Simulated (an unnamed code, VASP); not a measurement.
# Cross-check of Li2O between VASP and the unnamed code, part 2 of 2

One calculation is typed for both programs; each brings its own data sets and cutoff. How far apart do they land?

VASP 6.6.1 and the unnamed code.

So far. Step 2 (VASP: single point, PBE): The run ends at a pressure of 4.61 GPa. Step 3 (unnamed code: single point, PBE): The run ends at a pressure of 3.53 GPa.

## Step 6: VASP: single point, r2SCAN

Level of this step: r2SCAN; plane waves and PAW (O_GW, Li_GW) (VASP).

A single point gives forces, pressure and levels at one fixed geometry, so differences don't come from the geometry; what else differs is listed under the comparison. The cell compared in this pair holds 25.96 Å³, against 23.76 Å³ for the pair before.

Contents of INCAR:

```
SYSTEM = Li2O
PREC = Accurate
ENCUT = 560
EDIFF = 1E-06
NELM = 100
ISMEAR = 0
SIGMA = 0.05
LREAL = .FALSE.
ALGO = Normal
METAGGA = R2SCAN
LASPH = .TRUE.
NBANDS = 10
LWAVE = .FALSE.
LCHARG = .FALSE.
KPAR = 8
```

Contents of POSCAR:

```
Li2O
1.0
    0.0000000000      2.3502075557      2.3502075557
    2.3502075557      0.0000000000      2.3502075557
    2.3502075557      2.3502075557      0.0000000000
O Li
1 2
Direct
    0.0000000000      0.0000000000      0.0000000000
    0.7500000000      0.7500000000      0.7500000000
    0.2500000000      0.2500000000      0.2500000000
```

Contents of KPOINTS:

```
Automatic mesh
0
Gamma
4 4 4
0 0 0
```

Potentials, in the order of the species: O_GW and Li_GW (PBE family, release 64).

Run with:

```
> mpirun -np 8 vasp_std
```

Numbers of over 12 decimals in the logs are rounded to 6 here.

What it wrote:

```text
[banner, memory and clock lines left out]
running    8 mpi-ranks, on    1 nodes
[...]
[... a notice as in an earlier step ...]

|                                                                             |
|               ----> ADVICE to this user running VASP <----                  |
|                                                                             |
|     You enforced a specific xc type in the INCAR file but a different       |
|     [... a line on the potential file left out ...]
|     I HOPE YOU KNOW WHAT YOU ARE DOING!                                     |
|                                                                             |

 LDA part: xc-table for (None), standard interpolation
 POSCAR, INCAR and KPOINTS ok, starting setup
[...]
entering main loop
       N       E                     dE             d eps       ncg     rms          rms(c)
DAV:   1     0.230599808842E+02    0.23060E+02   -0.39346E+03   160   0.763E+02
DAV:   2    -0.188006934625E+02   -0.41861E+02   -0.38364E+02   188   0.200E+02
DAV:   3    -0.205881501082E+02   -0.17875E+01   -0.17812E+01   196   0.362E+01
DAV:   4    -0.206105584115E+02   -0.22408E-01   -0.22405E-01   194   0.442E+00
[...]
DAV:  11    -0.166003836743E+02    0.55918E-04   -0.11644E-04   170   0.149E-01    0.243E-02
DAV:  12    -0.166003745870E+02    0.90873E-05   -0.46339E-05   230   0.764E-02    0.462E-03
DAV:  13    -0.166003736651E+02    0.92192E-06   -0.20620E-06   164   0.179E-02
   1 F= -.16600374E+02 E0= -.16600374E+02  d E =-.172951E-15
```

Hardware: 8 MPI ranks of Intel Xeon 6975P-C (Granite Rapids), shared host.

From OUTCAR (step 6):

```text
  Total       -0.8585728     -0.8585728     -0.8585728     -0.0000000      0.0000000      0.0000000
  in kB      -52.9833086    -52.9833086    -52.9833086     -0.0000000      0.0000000      0.0000000
  external PRESSURE =     -52.9833086 kB  Pullay stress =       0.0000000 kB

 POSITION                                       TOTAL-FORCE (eV/Angst)
 -----------------------------------------------------------------------------------
      0.00000      0.00000      0.00000         0.000000     -0.000000      0.000000
      3.52531      3.52531      3.52531        -0.000000     -0.000000     -0.000000
      1.17510      1.17510      1.17510         0.000000      0.000000      0.000000
 -----------------------------------------------------------------------------------
    total drift:                                0.000000     -0.000000     -0.000000

  FREE ENERGIE OF THE ION-ELECTRON SYSTEM (eV)
  ---------------------------------------------------
  free  energy   TOTEN  =       -16.6003736651 eV

  energy  without entropy=      -16.6003736651  energy(sigma->0) =      -16.60037367

[... 1 part as in an earlier step ...]

[... 2 further parts left out ...]
[key lines of the parts left out:]
E-fermi :  -2.4625
```

The run ends at a pressure of -5.30 GPa.

## Step 7: unnamed code: single point, r2SCAN

The same cell, functional, mesh and smearing now go to the unnamed code, which takes its cutoff from its data sets.

Contents of input.yaml:

```yaml
crystal:
  lattice:
    - [0.0, 2.3502075557, 2.3502075557]
    - [2.3502075557, 0.0, 2.3502075557]
    - [2.3502075557, 2.3502075557, 0.0]
  atoms:
    - { symbol: O, position: [0.0, 0.0, 0.0] }
    - { symbol: Li, position: [0.75, 0.75, 0.75] }
    - { symbol: Li, position: [0.25, 0.25, 0.25] }
hamiltonian:
  xc: r2scan
  pseudopotentials: { kind: paw }
kpoints:
  mp_grid: { grid: [4, 4, 4] }
scf:
  occupations: { method: gaussian, width: 0.05 }
  n_extra_bands: 4
output:
  forces: true
  stress: true
  eigenvalues: true
  write_density: true
  write_potential: true
  elf: true
  volumetric_format: npy
```

Run with:

```
> dft run input.yaml --threads 2 --pin off --max-ram 4608MiB --backend cpu --events-out ev --progress --plain --runs-dir out
```

What it wrote:

```text
[...]
Crystal: 3 atoms, lattice volume = 25.963 Å³
Basis set: ecut = 500 eV, 645 PW (Γ), exchange–correlation on 100×100×100 points (64 copies of the dense FFT grid, shifted against one another)
Bands: 10, of which v1, the nominal top of the filled ones, is band 6 counted from 1 (5 counted from 0)
Symmetry: 48 space group operations
[...]
k-points: 8 of 64
[...]
Free energy (F): -982.152728 eV
[...]
Internal energy: -982.152728 eV  (E = F + TS)
E sigma→0 (E₀):  -982.152728 eV
Fermi energy:    4.977764 eV
[...]
--- Stress (GPa, compression-positive) ---
       -6.113025       0.000000      -0.000000
        0.000000      -6.113025       0.000000
        0.000000      -0.000000      -6.113025
  P = ⅓ Tr σ = -6.1130 GPa (-61.130 kbar)
--- Band table (eV; the first three rows and the last of 8) ---
[...]
[key lines of the parts left out:]
SCF converged after 6 iterations
```

Elapsed: 1.4 s, on 2 threads of Arm Neoverse N1, shared host; peak memory 0.31 GiB.

The run ends at a pressure of -6.11 GPa.

## Step 8: Differences

What differs besides the data sets and the points named for the pairs above, as far as they apply: VASP keeps PBE cores, the unnamed code makes them for the functional; the cutoff is 500 eV in the unnamed code and 560 eV in VASP. Total energies have different zeros and are not compared.

Compared:

| quantity | unnamed code | VASP | difference |
| --- | --- | --- | --- |
| gap on the k mesh (eV) | 5.571 | 5.565 | +0.006 |

Not compared: the pressure (VASP's GW data sets at this cutoff don't carry it). A gap on the mesh is an upper bound, since the band edges may lie between its points.

## Step 9: Other set-ups

Further runs change the set-up of one program: the unnamed code's method, potentials or start, or VASP's data sets, cutoff or form of LDA. The table gives the unnamed code less VASP for each quantity, since a change that brings one quantity closer may part another.

```
                              run  gap on the k mesh (eV)
                         as above                  0.0065
The unnamed code's all-electron LAPW method                  0.0077
```

The further unnamed-code run took 3.7 s on 2 threads of Arm Neoverse N1, shared host.

## Step 10: What came out

- difference in gap on the k mesh (single point, PBE): 0.0047 eV
- difference in gap on the k mesh (single point, r2SCAN): 0.0065 eV

What this shows: The difference in gap on the k mesh is 0.0065 eV (single point, r2SCAN), within the 0.08 eV picked in this series as the mark of a large difference. Single point, PBE, the unnamed code's all-electron LAPW method: the difference in gap on the k mesh goes from 0.0047 to 5.0e-4 eV. Single point, PBE, the unnamed code's larger PAW set (cutoff 900 eV): the difference in gap on the k mesh goes from 0.0047 to 1.8e-4 eV. For single point, r2SCAN, no further run moves any of the tabulated differences by more than a quarter of its size. How closely two codes agree says nothing of how well the functional describes the real material.

[Lines on the potential files, build, host, timing and source positions are cut from VASP's logs without a mark.]

[Logs are printed without paths, hosts, clocks, repeated set-up lines and the standing remarks that a program may print on its own settings, such as how far it seeks lower states.]

[Hosts, paths, dates, database ids (printed as entryN), source tags and the programs' standing remarks are cut or masked in the printed files.]
